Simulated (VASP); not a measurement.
# W19Se36 (a cell with a defect) in VASP: single point with PBE

Aim: the single point of W19Se36 (a cell with a defect) with PBE.

All numbers are computed with VASP 6.6.1; they aren't measurements. Logs are shortened: lines on timing, memory, paths and dates and some standing lists are left out, and cuts for length are marked.

### 1 The cell of the first run

The cell holds a defect, 55 atoms: a = 9.750 Å, b = 9.750 Å, c = 12.826 Å, α = 90.00°, β = 90.00°, γ = 120.00°.

### 2 Single point, PBE

INCAR

```
SYSTEM = W19Se36
PREC = Accurate
ENCUT = 400
EDIFF = 1E-6
ISMEAR = -1
SIGMA = 0.01
LREAL = Auto
LASPH = .True.
NELM = 120
ALGO = Normal
ISIF = 2
LWAVE = .False.
LCHARG = .False.
GGA = PE
NBANDS = 274
NELECT = 480.0
GGA_COMPAT = .False.
```

KPOINTS

```
Automatic mesh
0
Gamma
  1 1 1
  0.25 0.25 0.25
```

POSCAR

```
W19Se36
1.0
    9.7497821442      0.0000000848      0.0000000000
   -4.8748911455      8.4435589758      0.0000000000
    0.0000000000      0.0000000000     12.8261208339
W Se
19 36
Direct
    0.2240475673      0.1085117198      0.7459000472
    0.1082285008      0.2243953949      0.2543195900
    0.2195354839      0.4426139562      0.7459563536
    0.1094894437      0.5577093724      0.2535195552
    0.2228059027      0.7751954357      0.7467068253
    0.1127027084      0.8902016774      0.2542735284
    0.5570591408      0.1097959074      0.7467499721
    0.4423841076      0.2199458982      0.2541094623
    0.5526686509      0.4359584385      0.7398607000
    0.4355800136      0.5529556510      0.2605127931
    0.5559306442      0.7763795791      0.7461342627
    0.4408816224      0.8915083054      0.2538582438
    0.8900026511      0.1129816299      0.7461063624
    0.7751766266      0.2230575601      0.2534643990
    0.8913763793      0.4414185312      0.7463565597
    0.7763421136      0.5565246758      0.2540405138
    0.8966666035      0.7798262118      0.7397333028
    0.7797006939      0.8969263425      0.2603919198
    0.6661823669      0.6665239226      0.0001430270
    0.1129052941      0.2197110839      0.8795881777
    0.2202088927      0.1123525735      0.3865052689
    0.1121176278      0.2205317013      0.6136789356
    0.2194258888      0.1131722278      0.1206601055
    0.1117449051      0.5535496495      0.8804270719
    0.2143909767      0.4442010216      0.3895495798
    0.1118471766      0.5531220550      0.6128042350
    0.2195928651      0.4464857093      0.1215334719
    0.1127086429      0.8864344512      0.8786935459
    0.2204245070      0.7797493811      0.3874298261
    0.1178768289      0.8886878107      0.6106835795
    0.2205016966      0.7793081236      0.1197885452
    0.4460308394      0.2200515171      0.8788215674
    0.5530533034      0.1120433937      0.3872367221
    0.4440821484      0.2150070634      0.6109136713
    0.5533623403      0.1121001044      0.1197380667
    0.4426862893      0.5441134264      0.8748558734
    0.5533020456      0.4439283624      0.3877690626
    0.4436315274      0.5532381109      0.6123651270
    0.5435852339      0.4433783334      0.1254988003
    0.4462937140      0.8862147831      0.8796926894
    0.5515387399      0.7807216561      0.3891814597
    0.4465550069      0.8859092319      0.6143491109
    0.5553683885      0.7772059721      0.1296064372
    0.7789167395      0.2207862670      0.8804493328
    0.8881859745      0.1178839685      0.3893031256
    0.7792258135      0.2208432532      0.6129992700
    0.8862275207      0.1127956904      0.1214132155
    0.7769446401      0.5555982580      0.8707210940
    0.8857011026      0.4469968463      0.3858389637
    0.7807225023      0.5521463202      0.6110069847
    0.8860056704      0.4466822609      0.1205181787
    0.7886470320      0.8894658541      0.8746782767
    0.8886538446      0.7795557312      0.3878767823
    0.7790530588      0.8889664589      0.6124564942
    0.8896904119      0.7888689959      0.1253272208
```

Potentials or basis: VASP PAW PBE potentials, release 64 (W_sv, Se).

The run is started by

```
cat potpaw_PBE.64/W_sv/POTCAR potpaw_PBE.64/Se/POTCAR > POTCAR
mpirun -np 1 vasp_std > vasp.out
```

OUTCAR:

```text
SYSTEM = W19Se36
   PREC = Accurate
   ENCUT = 400
   EDIFF = 1E-6
   ISMEAR = -1
   LREAL = Auto
   LASPH = .True.
   NELM = 120
   ISIF = 2
   GGA = PE
   NELECT = 480.0

 ion  position               nearest neighbor table
   1  0.224  0.109  0.746-  28 2.53  32 2.53  34 2.54  22 2.54  30 2.54  20 2.54   9 3.20  17 3.20
                             7 3.24   5 3.24  13 3.28   3 3.28
   2  0.108  0.224  0.254-  27 2.53  47 2.53  45 2.54  21 2.54  25 2.54  23 2.54  10 3.20  18 3.20
                            14 3.24   4 3.24   8 3.28   6 3.28
   3  0.220  0.443  0.746-  36 2.51  26 2.51  24 2.53  22 2.53  20 2.55  38 2.55  15 3.19  13 3.21
                             5 3.23  11 3.27   1 3.28   9 3.28
   4  0.109  0.558  0.254-  27 2.52  31 2.54  25 2.54  49 2.54  29 2.54  51 2.54  10 3.20   6 3.23
                            16 3.24  12 3.24   2 3.24  14 3.26
   5  0.223  0.775  0.747-  28 2.52  24 2.54  30 2.54  42 2.54  26 2.54  40 2.54  17 3.20   3 3.23
                            11 3.24  15 3.24   1 3.24   7 3.26
   6  0.113  0.890  0.254-  55 2.51  29 2.51  31 2.53  21 2.53  23 2.55  53 2.55  12 3.19   8 3.21
                             4 3.23  16 3.27   2 3.28  18 3.28
   7  0.557  0.110  0.747-  32 2.52  34 2.54  44 2.54  42 2.54  46 2.54  40 2.54   9 3.20  13 3.23
                             1 3.24  11 3.25  15 3.25   5 3.26
   8  0.442  0.220  0.254-  39 2.51  33 2.51  35 2.53  21 2.53  23 2.54  37 2.55  12 3.19   6 3.21
                            14 3.23  16 3.27   2 3.28  10 3.28
   9  0.553  0.436  0.740-  34 2.49  38 2.52  36 2.53  48 2.53  50 2.54  32 2.55   1 3.20   7 3.20
[... 4 lines left out ...]
                             3 3.27  13 3.27   9 3.30  17 3.31
  12  0.441  0.892  0.254-  43 2.50  33 2.53  29 2.53  31 2.53  35 2.54  41 2.55   6 3.19   8 3.19
                             4 3.24  14 3.25  10 3.28  18 3.28
  13  0.890  0.113  0.746-  52 2.51  46 2.51  44 2.53  22 2.53  20 2.54  54 2.55  15 3.20   3 3.21
                             7 3.23  11 3.27   1 3.28  17 3.28
  14  0.775  0.223  0.253-  47 2.52  45 2.54  35 2.54  49 2.54  33 2.54  51 2.54  18 3.20   8 3.23
                             2 3.24  16 3.25  12 3.25   4 3.26
  15  0.891  0.441  0.746-  48 2.50  46 2.53  26 2.53  24 2.53  44 2.54  50 2.55   3 3.19  13 3.20
                             5 3.24   7 3.25  17 3.28   9 3.28
  16  0.776  0.557  0.254-  49 2.50  51 2.52  37 2.55  53 2.55  55 2.56  39 2.57   4 3.24  14 3.25
                             6 3.27   8 3.27  18 3.30  10 3.31
  17  0.897  0.780  0.740-  30 2.50  54 2.52  52 2.52  48 2.53  50 2.53  28 2.55   1 3.20   5 3.20
                            15 3.28  13 3.28  11 3.31   9 3.35
  18  0.780  0.897  0.260-  45 2.49  53 2.52  55 2.53  43 2.53  41 2.54  47 2.55   2 3.20  14 3.20
                            12 3.28   6 3.28  16 3.30  10 3.35
  19  0.666  0.667  0.000-  52 2.48  39 2.48  55 2.48  36 2.48  43 2.50  48 2.50
  20  0.113  0.220  0.880-   1 2.54  13 2.54   3 2.55
  21  0.220  0.112  0.387-   6 2.53   8 2.53   2 2.54
  22  0.112  0.221  0.614-   3 2.53  13 2.53   1 2.54
  23  0.219  0.113  0.121-   2 2.54   8 2.54   6 2.55
  24  0.112  0.554  0.880-   3 2.53  15 2.53   5 2.54
  25  0.214  0.444  0.390-  10 2.50   4 2.54   2 2.54
[... 8 lines left out ...]
  34  0.444  0.215  0.611-   9 2.49   7 2.54   1 2.54
  35  0.553  0.112  0.120-   8 2.53  12 2.54  14 2.54
  36  0.443  0.544  0.875-  19 2.48   3 2.51   9 2.53  11 2.56
[... 5 lines left out ...]
  42  0.447  0.886  0.614-  11 2.50   5 2.54   7 2.54
  43  0.555  0.777  0.130-  19 2.50  12 2.50  18 2.53  10 2.53
  44  0.779  0.221  0.880-  13 2.53  15 2.54   7 2.54
  45  0.888  0.118  0.389-  18 2.49  14 2.54   2 2.54
  46  0.779  0.221  0.613-  13 2.51  15 2.53   7 2.54
  47  0.886  0.113  0.121-  14 2.52   2 2.53  18 2.55
  48  0.777  0.556  0.871-  19 2.50  15 2.50   9 2.53  17 2.53
  49  0.886  0.447  0.386-  16 2.50   4 2.54  14 2.54
  50  0.781  0.552  0.611-  17 2.53   9 2.54  15 2.55
  51  0.886  0.447  0.121-  16 2.52   4 2.54  14 2.54
  52  0.789  0.889  0.875-  19 2.48  13 2.51  17 2.52  11 2.57
  53  0.889  0.780  0.388-  18 2.52  16 2.55   6 2.55
  54  0.779  0.889  0.612-  17 2.52  11 2.55  13 2.55
  55  0.890  0.789  0.125-  19 2.48   6 2.51  18 2.53  16 2.56

  LATTYP: Found a hexagonal cell.
 ALAT       =     9.7497821442
 C/A-ratio  =     1.3155289671

  Lattice vectors:

 A1 = (   9.7497821442,   0.0000000848,   0.0000000000)
 A2 = (  -4.8748911455,   8.4435589758,   0.0000000000)
 A3 = (   0.0000000000,   0.0000000000,  12.8261208339)

Analysis of symmetry for initial positions (statically):
=====================================================================
 Subroutine PRICEL returns:
 Original cell was already a primitive cell.

 Routine SETGRP: Setting up the symmetry group for a
 hexagonal supercell.

 Subroutine GETGRP returns: Found  1 space group operations
 (whereof  1 operations were pure point group operations)
 out of a pool of 24 trial point group operations.

The static configuration has the point symmetry C_1 .
[... 162 lines left out ...]

  Length of vectors
     0.118433471  0.118433471  0.077965896

  Shift w.r.t. Gamma in fractional coordinates (k-lattice)
     0.250000000  0.250000000  0.250000000

 Subroutine IBZKPT returns following result:
 ===========================================

 Found      6 irreducible k-points:

 Following reciprocal coordinates:
            Coordinates               Weight
  0.250000  0.250000  0.250000      2.000000
 -0.250000  0.500000  0.250000      2.000000
  0.500000  0.250000  0.250000      2.000000
 -0.250000 -0.250000  0.250000      2.000000
  0.250000  0.500000  0.250000      2.000000
  0.500000 -0.250000  0.250000      2.000000
   k-points           NKPTS =      6   k-points in BZ     NKDIM =      6   number of bands    NBANDS=    274
   number of dos      NEDOS =    301   number of ions     NIONS =     55
   total plane-waves  NPLWV = 344064
   dimension x,y,z NGX =    64 NGY =   64 NGZ =   84
   dimension x,y,z NGXF=   128 NGYF=  128 NGZF=  168
   ions per type =              19  36
   NGX,Y,Z   is equivalent  to a cutoff of  10.91, 10.91, 10.89 a.u.
   NGXF,Y,Z  is equivalent  to a cutoff of  21.83, 21.83, 21.78 a.u.
 SYSTEM =  W19Se36
   PREC   = accura    normal or accurate (medium, high low for compatibility)
   ISTART =      0    job   : 0-new  1-cont  2-samecut
   ICHARG =      2    charge: 1-file 2-atom 10-const
   ISPIN  =      1    spin polarized calculation?
   LNONCOLLINEAR =      F non collinear calculations
   LSORBIT =      F    spin-orbit coupling
   LASPH  =      T    aspherical Exc in radial PAW
   ENCUT  =  400.0 eV  29.40 Ry    5.42 a.u.  15.90 15.90 20.92*2*pi/ulx,y,z
   NELM   =    120;   NELMIN=  2; NELMDL= -5     # of ELM steps
   EDIFF  = 0.1E-05   stopping-criterion for ELM
   LREAL  =      T    real-space projection
   EDIFFG = 0.1E-04   stopping-criterion for IOM
   NSW    =      0    number of steps for IOM
   IBRION =     -1    ionic relax: 0-MD 1-quasi-New 2-CG
   NFREE  =      0    steps in history (QN), initial steepest desc. (CG)
   ISIF   =      2    stress and relaxation
   ISYM   =      2    0-nonsym 1-usesym 2-fastsym
   POTIM  = 0.5000    time-step for ionic-motion
   TEBEG  =    0.0;   TEEND  =   0.0 temperature during run
   PSTRESS=    0.0 pullay stress
   NELECT =     480.0000    total number of electrons
   NUPDOWN=      -1.0000    fix difference up-down
   EMIN   =  10.00;   EMAX   =-10.00  energy-range for DOS
   EFERMI =   0.00;   METHOD = LEGACY
   ISMEAR =    -1;   SIGMA  =   0.01  broadening in eV -4-tet -1-fermi 0-gaus
   EFERMI_NEDOS =   21; number of points for ismear=-14 and -15
   IALGO  =     38    algorithm
   IMIX   =      4    mixing-type and parameters
     AMIX     =   0.40;   BMIX     =  1.00
     AMIX_MAG =   1.60;   BMIX_MAG =  1.00
  volume/ion in A,a.u.               =      19.20       129.55
  Fermi-wavevector in a.u.,A,eV,Ry     =   1.258780  2.378750 21.558815  1.584528
  Thomas-Fermi vector in A             =   2.392373
   LORBIT       =      0    0 simple, 1 ext, 2 COOP (PROOUT), +10 PAW based schemes
   GGA     = PE    functional components
   LHFCALC =     F    Hartree Fock is set to
   AEXX    =    0.0000 exact exchange contribution
   IVDW    =     0    specifies the selected vdW correction
   LEPSILON=     F    determine dielectric tensor
   LRPA    =     F    only Hartree local field effects (RPA)
 non-spin polarized calculation
  energy-cutoff  :      400.00
  volume of cell :     1055.88
 maximum number of plane-waves:     19189
   NGX = 31   NGY = 31   NGZ = 41

 number of electron     479.9999986 magnetization

 Free energy of the ion-electron system (eV)
  ---------------------------------------------------
  ext. energy  EPLUGINS =         0.00000000
  ---------------------------------------------------
  free energy    TOTEN  =      -408.15582388 eV

  energy without entropy =     -408.14781572  energy(sigma->0) =     -408.15181980

 E-fermi :   7.3355     XC(G=0): -11.0828

 val. band max:        7.3185160032   @ k =  -0.2500  -0.2500   0.2500
 cond. band min:       7.3577241655   @ k =  -0.2500   0.5000   0.2500
 fundamental gap:      0.0392081623
 Fermi energy:         7.3354772636

 k-point     1 :       0.2500    0.2500    0.2500
  band No.  band energies     occupation
      1     -67.5458      2.00000
      2     -67.5457      2.00000
      3     -67.5421      2.00000
      4     -67.5420      2.00000
      5     -67.4969      2.00000
      6     -67.4967      2.00000
[... 1519 lines left out ...]
    251       8.6884      0.00000
    252       8.7299      0.00000
 [bands above 252 left out]

------------------------ aborting loop because EDIFF is reached ----------------------------------------

  FORCE on cell =-STRESS in cart. coord.  units (eV):
  Direction    XX          YY          ZZ          XY          YZ          ZX
  --------------------------------------------------------------------------------------
  -------------------------------------------------------------------------------------
  Total       19.7952468     20.0342737     16.6051629      0.1398362      1.3248755     -2.1204275
  in kB       30.0369424     30.3996373     25.1963679      0.2121849      2.0103416     -3.2174976
  external PRESSURE =      28.5443159 kB  Pullay stress =       0.0000000 kB

 VOLUME and BASIS-vectors are now :
 -----------------------------------------------------------------------------
  energy-cutoff  :      400.00
  volume of cell :     1055.88
      direct lattice vectors                 reciprocal lattice vectors
     9.749782144  0.000000085  0.000000000     0.102566394  0.059216736  0.000000000
    -4.874891146  8.443558976  0.000000000    -0.000000001  0.118433471  0.000000000
     0.000000000  0.000000000 12.826120834     0.000000000  0.000000000  0.077965896

 POSITION                                       TOTAL-FORCE (eV/Angst)
 -----------------------------------------------------------------------------------
      1.65543      0.91623      9.56700         0.113187     -0.059288      0.014446
     -0.03870      1.89470      3.26193        -0.112279      0.058567     -0.016322
     -0.01727      3.73724      9.56773         0.168465     -0.071496      0.042794
     -1.65127      4.70905      3.25167        -0.124956      0.030326      0.021978
     -1.60668      6.54541      9.57735         0.125657     -0.038000     -0.025969
     -3.24081      7.51647      3.26134        -0.163901      0.079367     -0.044091
[... 47 lines left out ...]
      3.26198      7.50604      7.85544        -0.046855      0.044765     -0.041767
      4.82864      6.66086      1.60746         0.077109     -0.088667      0.036607
 -----------------------------------------------------------------------------------
    total drift:                                0.028082      0.026123      0.008186

  FREE ENERGIE OF THE ION-ELECTRON SYSTEM (eV)
  ---------------------------------------------------
  free  energy   TOTEN  =      -408.1558238827 eV

  energy  without entropy=     -408.1478157244  energy(sigma->0) =     -408.15181980
```

Wall time 39 min (1 thread of Intel Xeon Platinum 8375C at 2.90GHz (Ice Lake), shared host); peak memory 1.2 GiB.

What came out:

- Free energy: -408.1558 eV
- Largest force: 0.188 eV/Å

Forces on the atoms (eV/Å):
```
W    0.113 -0.059  0.014
W   -0.112  0.059 -0.016
W    0.168 -0.071  0.043
W   -0.125  0.030  0.022
W    0.126 -0.038 -0.026
W   -0.164  0.079 -0.044
W    0.132 -0.106  0.001
W   -0.126  0.096 -0.008
W    0.159 -0.038  0.042
W   -0.132  0.106 -0.034
W    0.113 -0.056 -0.078
W   -0.109  0.076 -0.003
W    0.120 -0.098  0.009
W   -0.133  0.107  0.001
W    0.111 -0.077  0.003
W   -0.120  0.050  0.077
W    0.135 -0.101  0.033
W   -0.161  0.037 -0.042
W   -0.001 -0.006 -0.004
Se  -0.088  0.044 -0.068
Se   0.052 -0.022  0.038
Se  -0.060  0.009 -0.038
Se   0.079 -0.056  0.066
Se  -0.060  0.045  0.078
Se   0.054 -0.034  0.038
Se  -0.085  0.048 -0.038
Se   0.060 -0.031 -0.048
Se  -0.064  0.029  0.048
Se   0.081 -0.045  0.041
Se  -0.052  0.031 -0.030
Se   0.054 -0.042 -0.077
Se  -0.049  0.023  0.041
Se   0.055 -0.034  0.043
Se  -0.071  0.017 -0.073
Se   0.069 -0.037 -0.068
Se  -0.081  0.090 -0.036
Se   0.052 -0.038  0.052
Se  -0.070  0.053 -0.043
Se   0.153 -0.045  0.030
Se  -0.061  0.045  0.091
Se   0.093 -0.030  0.063
Se  -0.055  0.037 -0.032
Se   0.004  0.004 -0.106
Se  -0.063  0.028  0.068
Se   0.067 -0.013  0.075
Se  -0.057  0.033 -0.044
Se   0.056 -0.028 -0.048
Se   0.000  0.014  0.099
Se   0.057 -0.046  0.030
Se  -0.093  0.028 -0.059
Se   0.068 -0.036 -0.089
Se  -0.144  0.053 -0.028
Se   0.071 -0.041  0.039
Se  -0.047  0.045 -0.042
Se   0.077 -0.089  0.037
```

Levels at points of the mesh, in eV from the Fermi level:
```tsv
k point	band 237	band 238	band 239	band 240	band 241	band 242	band 243	band 244
(0.25, 0.25, 0.25)	-1.02	-0.95	-0.20	-0.02	0.04	0.60	0.63	0.71
```

Caveat: the k points lie up to 0.74 Å⁻¹ apart; the cell carries a net charge on a neutralising background, which shifts energy and pressure; the cell is charged against a uniform background, so pressure and absolute levels hang on convention; spin-orbit coupling is left out, which moves the levels of the heavy elements.
